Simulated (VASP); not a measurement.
# HfGeS (P4/nmm) in VASP: single point with PBEsol

Aim: the single point of HfGeS with PBEsol.

All numbers are computed with VASP 6.6.1; they aren't measurements. Logs are shortened: lines on timing, memory, paths and dates and some standing lists are left out, and cuts for length are marked.

### 1 The cell of the first run

Symmetry: P4/nmm, No. 129, tetragonal system. Conventional cell: a = 3.585 Å, b = 3.585 Å, c = 7.899 Å, α = 90.00°, β = 90.00°, γ = 90.00°. Within 3.6 Å of Hf (site symmetry 4mm) lie 5 S at 2.67 to 2.71 Å and 4 Ge at 2.82 Å and 4 Hf at 3.58 Å. Within 3.3 Å of Ge (site symmetry -4m2) lie 4 Ge at 2.53 Å and 4 Hf at 2.82 Å. S (site symmetry 4mm) has 5 Hf at 2.67 to 2.71 Å and 8 S at 3.15 to 3.58 Å and 4 Ge at 3.50 Å within 3.6 Å.

### 2 Single point, PBEsol

The input, INCAR:

```
SYSTEM = HfGeS
ALGO     = Normal         ! electronic algorithm
EDIFF    = 1E-7           ! SCF threshold, eV
ENCUT    = 520            ! plane-wave cutoff, eV
GGA      = PS             ! functional
ISIF     = 2              ! what is computed and relaxed
ISMEAR   = 0              ! smearing method
LASPH    = .True.         ! aspherical terms in the spheres
LCHARG   = .False.        ! write CHGCAR
LREAL    = .False.        ! projectors in reciprocal space
LWAVE    = .False.        ! write WAVECAR
NBANDS   = 39             ! bands
NELM     = 100            ! most SCF steps
PREC     = Accurate       ! precision mode
SIGMA    = 0.1            ! smearing width, eV
```

The input, KPOINTS:

```
k-points
0
Gamma
  10 10 6
  0 0 0
```

The input, POSCAR:

```
HfGeS
1.0
    3.5848082461      0.0000000000      0.0000000000
    0.0000000000      3.5848082461      0.0000000000
    0.0000000000      0.0000000000      7.8988529259
Hf Ge S
2 2 2
Direct
    0.0000000000      0.5000000000      0.2754421322
    0.5000000000      0.0000000000      0.7245578678
    0.0000000000      0.0000000000      0.0000000000
    0.5000000000      0.5000000000      0.0000000000
    0.0000000000      0.5000000000      0.6188444676
    0.5000000000      0.0000000000      0.3811555324
```

Potentials or basis: VASP PAW PBE potentials, release 64 (Hf_pv, Ge_d, S).

On the command line:

```
$ cat potpaw_PBE.64/Hf_pv/POTCAR potpaw_PBE.64/Ge_d/POTCAR potpaw_PBE.64/S/POTCAR > POTCAR
$ mpirun -np 1 vasp_std > vasp.out
```

OUTCAR:

```text
SYSTEM = HfGeS
   EDIFF = 1E-7
   ENCUT = 520
   GGA = PS
   ISIF = 2
   ISMEAR = 0
   LASPH = .True.
   LREAL = .False.
   NELM = 100
   PREC = Accurate

 ion  position               nearest neighbor table
   1  0.000  0.500  0.275-   6 2.67   6 2.67   6 2.67   6 2.67   5 2.71   3 2.82   4 2.82   4 2.82
                             3 2.82
   2  0.500  0.000  0.725-   5 2.67   5 2.67   5 2.67   5 2.67   6 2.71   3 2.82   3 2.82   4 2.82
                             4 2.82
   3  0.000  0.000  0.000-   4 2.53   4 2.53   4 2.53   4 2.53   2 2.82   2 2.82   1 2.82   1 2.82

   4  0.500  0.500  0.000-   3 2.53   3 2.53   3 2.53   3 2.53   2 2.82   1 2.82   1 2.82   2 2.82

   5  0.000  0.500  0.619-   2 2.67   2 2.67   2 2.67   2 2.67   1 2.71
   6  0.500  0.000  0.381-   1 2.67   1 2.67   1 2.67   1 2.67   2 2.71

  LATTYP: Found a simple tetragonal cell.
 ALAT       =     3.5848082461
 C/A-ratio  =     2.2034241119

  Lattice vectors:

 A1 = (   3.5848082461,   0.0000000000,   0.0000000000)
 A2 = (   0.0000000000,   3.5848082461,   0.0000000000)
 A3 = (   0.0000000000,   0.0000000000,   7.8988529259)

Analysis of symmetry for initial positions (statically):
=====================================================================
 Subroutine PRICEL returns:
 Original cell was already a primitive cell.

 Routine SETGRP: Setting up the symmetry group for a
 simple tetragonal supercell.

 Subroutine GETGRP returns: Found 16 space group operations
 (whereof  8 operations were pure point group operations)
 out of a pool of 16 trial point group operations.

The static configuration has the point symmetry D_2d.
 The point group associated with its full space group is D_4h.

Analysis of symmetry for dynamics (positions and initial velocities):
=====================================================================
 Subroutine PRICEL returns:
 Original cell was already a primitive cell.

 Routine SETGRP: Setting up the symmetry group for a
 simple tetragonal supercell.

 Subroutine GETGRP returns: Found 16 space group operations
 (whereof  8 operations were pure point group operations)
 out of a pool of 16 trial point group operations.

The dynamic configuration has the point symmetry D_2d.
 The point group associated with its full space group is D_4h.

 Subroutine INISYM returns: Found 16 space group operations
 (whereof  8 operations are pure point group operations),
 and found     1 'primitive' translations

[... 107 lines left out ...]
   NFREE  =      0    steps in history (QN), initial steepest desc. (CG)
   ISIF   =      2    stress and relaxation
   ISYM   =      2    0-nonsym 1-usesym 2-fastsym
   POTIM  = 0.5000    time-step for ionic-motion
   TEBEG  =    0.0;   TEEND  =   0.0 temperature during run
   PSTRESS=    0.0 pullay stress
   NELECT =      60.0000    total number of electrons
   NUPDOWN=      -1.0000    fix difference up-down
   EMIN   =  10.00;   EMAX   =-10.00  energy-range for DOS
   EFERMI =   0.00;   METHOD = LEGACY
   ISMEAR =     0;   SIGMA  =   0.10  broadening in eV -4-tet -1-fermi 0-gaus
   EFERMI_NEDOS =   21; number of points for ismear=-14 and -15
   IALGO  =     38    algorithm
   IMIX   =      4    mixing-type and parameters
     AMIX     =   0.40;   BMIX     =  1.00
     AMIX_MAG =   1.60;   BMIX_MAG =  1.00
  volume/ion in A,a.u.               =      16.92       114.17
  Fermi-wavevector in a.u.,A,eV,Ry     =   1.373915  2.596323 25.682945  1.887643
  Thomas-Fermi vector in A             =   2.499389
   LORBIT       =      0    0 simple, 1 ext, 2 COOP (PROOUT), +10 PAW based schemes
   GGA     = PS    functional components
   LHFCALC =     F    Hartree Fock is set to
   AEXX    =    0.0000 exact exchange contribution
   IVDW    =     0    specifies the selected vdW correction
   LEPSILON=     F    determine dielectric tensor
   LRPA    =     F    only Hartree local field effects (RPA)
 non-spin polarized calculation
 Gauss-broadening in eV      SIGMA  =   0.10
  energy-cutoff  :      520.00
  volume of cell :      101.51
 maximum number of plane-waves:      2764
 NGX is ok and might be reduce to    28
   NGX = 13   NGY = 13   NGZ = 29

 number of electron      59.9999995 magnetization

 Free energy of the ion-electron system (eV)
  ---------------------------------------------------
  ext. energy  EPLUGINS =         0.00000000
  ---------------------------------------------------
  free energy    TOTEN  =       -46.66352854 eV

  energy without entropy =      -46.65667238  energy(sigma->0) =      -46.66010046

 E-fermi :   8.0648     XC(G=0): -11.8400

 val. band max:        8.0486419199   @ k =   0.2000   0.2000   0.1667
 cond. band min:       8.0811451156   @ k =   0.0000   0.0000   0.3333
 fundamental gap:      0.0325031957
 Fermi energy:         8.0647631335

 k-point     1 :       0.0000    0.0000    0.0000
  band No.  band energies     occupation
      1     -23.7102      2.00000
      2     -23.6716      2.00000
      3     -23.6533      2.00000
      4     -23.6533      2.00000
      5     -23.6495      2.00000
      6     -23.6495      2.00000
[... 997 lines left out ...]
     38      11.5063      0.00000
     39      12.1597      0.00000

 [... further k-points ...]

------------------------ aborting loop because EDIFF is reached ----------------------------------------

  FORCE on cell =-STRESS in cart. coord.  units (eV):
  Direction    XX          YY          ZZ          XY          YZ          ZX
  --------------------------------------------------------------------------------------
  -------------------------------------------------------------------------------------
  Total       -0.2798630     -0.2798630     -0.3115420      0.0000000      0.0000000     -0.0000000
  in kB       -4.4173339     -4.4173339     -4.9173517      0.0000000      0.0000000     -0.0000000
  external PRESSURE =      -4.5840065 kB  Pullay stress =       0.0000000 kB

 VOLUME and BASIS-vectors are now :
 -----------------------------------------------------------------------------
  energy-cutoff  :      520.00
  volume of cell :      101.51
      direct lattice vectors                 reciprocal lattice vectors
     3.584808246  0.000000000  0.000000000     0.278954949  0.000000000  0.000000000
     0.000000000  3.584808246  0.000000000     0.000000000  0.278954949  0.000000000
     0.000000000  0.000000000  7.898852926     0.000000000  0.000000000  0.126600661

 POSITION                                       TOTAL-FORCE (eV/Angst)
 -----------------------------------------------------------------------------------
      0.00000      1.79240      2.17568         0.000000     -0.000000      0.007861
      1.79240      0.00000      5.72318        -0.000000      0.000000     -0.007861
      0.00000      0.00000      0.00000        -0.000000      0.000000     -0.000000
      1.79240      1.79240      0.00000         0.000000     -0.000000     -0.000000
      0.00000      1.79240      4.88816        -0.000000     -0.000000      0.019594
      1.79240      0.00000      3.01069         0.000000      0.000000     -0.019594
 -----------------------------------------------------------------------------------
    total drift:                                0.000000      0.000000     -0.000000

  FREE ENERGIE OF THE ION-ELECTRON SYSTEM (eV)
  ---------------------------------------------------
  free  energy   TOTEN  =       -46.6635285380 eV

  energy  without entropy=      -46.6566723840  energy(sigma->0) =      -46.66010046
```

OSZICAR:

```text
N       E                     dE             d eps       ncg     rms          rms(c)
DAV:   1     0.562930149583E+03    0.56293E+03   -0.29154E+04  8406   0.321E+03
DAV:   2     0.507333427870E+02   -0.51220E+03   -0.48882E+03  6608   0.827E+02
DAV:   3    -0.430952076208E+02   -0.93829E+02   -0.90785E+02  7582   0.181E+02
DAV:   4    -0.489798064253E+02   -0.58846E+01   -0.58363E+01  8362   0.496E+01
DAV:   5    -0.491388223954E+02   -0.15902E+00   -0.15877E+00  8462   0.887E+00    0.603E+01
DAV:   6    -0.467719636893E+02    0.23669E+01   -0.67761E+00  9078   0.994E+00    0.396E+01
DAV:   7    -0.467107988325E+02    0.61165E-01   -0.14751E+00  8993   0.858E+00    0.636E+00
DAV:   8    -0.466656336537E+02    0.45165E-01   -0.19125E-01  7831   0.239E+00    0.142E+00
DAV:   9    -0.466635935565E+02    0.20401E-02   -0.25011E-02  9241   0.151E+00    0.339E-01
DAV:  10    -0.466635434517E+02    0.50105E-04   -0.12933E-03  8176   0.217E-01    0.141E-01
DAV:  11    -0.466635324583E+02    0.10993E-04   -0.15091E-04  8875   0.103E-01    0.511E-02
DAV:  12    -0.466635285121E+02    0.39462E-05   -0.18080E-05  9410   0.386E-02    0.164E-02
DAV:  13    -0.466635285448E+02   -0.32680E-07   -0.18862E-06  8269   0.837E-03    0.464E-03
DAV:  14    -0.466635285380E+02    0.68403E-08   -0.21704E-07  5808   0.462E-03
   1 F= -.46663529E+02 E0= -.46660100E+02  d E =-.685615E-02
```

Run time: 6.3 min. Hardware: 1 thread of Intel Xeon 8259CL, shared host; peak memory 0.41 GiB.

What came out:

```
Free energy            : -46.6635 eV
Pressure               : -0.5 GPa
Largest force          : 0.020 eV/Å
Band gap on the k mesh : zero (bands 30 and 31 overlap by 0.72 eV)
```

Forces on the atoms (eV/Å):
```
Hf   0.000  0.000  0.008
Hf   0.000  0.000 -0.008
Ge   0.000  0.000  0.000
Ge   0.000  0.000  0.000
S    0.000  0.000  0.020
S    0.000  0.000 -0.020
```

Caveat: the PAW data sets were made with another functional, which shifts forces and pressure a little; spin-orbit coupling is left out, which moves the levels of the heavy elements.
